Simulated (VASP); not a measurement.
Set up this calculation in VASP 6.6.1, as the native input.

- Task: single point
- Functional: PBE
- Potentials or basis: VASP PAW PBE potentials, release 64 (Rh_pv, Pb_d)
- Cutoff: 520 eV
- k mesh: 3 × 3 × 2
- Occupations: fermi-dirac, width 0.1 eV
- Spin: no spin polarisation
- Dipole correction: no
- Further INCAR settings: ALGO = Fast; EDIFF = 1e-07; NBANDS = 90

The structure of Rh5Pb6 (a cell with a defect) lies in POSCAR:

```
Rh5Pb6
1.0
    2.8432030000      4.9245700000      0.0000000000
   -2.8432030000      4.9245700000      0.0000000000
    0.0000000000      0.0000000000      8.8691100000
Rh Pb
5 6
Direct
    0.4822578168      0.4979774119      0.0006272332
    0.5175095505     -0.0327715937      0.0006141541
   -0.0128990374      0.4520114878      0.0006237379
    0.2267683422      0.5950853425      0.5005655584
    0.5853945841     -0.0060355741      0.5005653329
    0.3311974813      0.3106305362      0.2458910759
    0.6580875807      0.6421126398      0.2752797068
   -0.0036598139     -0.0312195766      0.0014568542
    0.3312213587      0.3106283866      0.7552076815
    0.6580331824      0.6422291755      0.7259069963
   -0.0102416495      0.1279581202      0.5006411015
```

These files were run (other wordings do the same):

INCAR

```
PREC = Accurate ; ENCUT = 520
EDIFF = 1E-7 ; ISMEAR = -1
SIGMA = 0.1 ; LREAL = False
LASPH = True ; NELM = 100
ALGO = Fast ; ISIF = 2
LWAVE = False ; LCHARG = False
GGA = PE ; NBANDS = 90
```

KPOINTS

```
Automatic mesh
0
Gamma
  3 3 2
```

Potentials or basis: VASP PAW PBE potentials, release 64 (Rh_pv, Pb_d).

Run with:

```console
$ cat potpaw_PBE.64/Rh_pv/POTCAR potpaw_PBE.64/Pb_d/POTCAR > POTCAR
$ mpirun -np 1 vasp_std > vasp.out
```

It gave:

- Pressure: 1.6 GPa
- Largest force: 0.020 eV/Å
- Band gap on the k mesh: none (metal or under the smearing width)

Caveat: the k mesh is coarse (spacing up to 0.43 Å⁻¹), so the values aren't converged.

It took 7.4 min on 1 thread of Intel(R) Xeon(R) Platinum 8259CL CPU @ 2.50GHz (Skylake/Cascade Lake), on a shared host, peak memory 0.44 GiB.
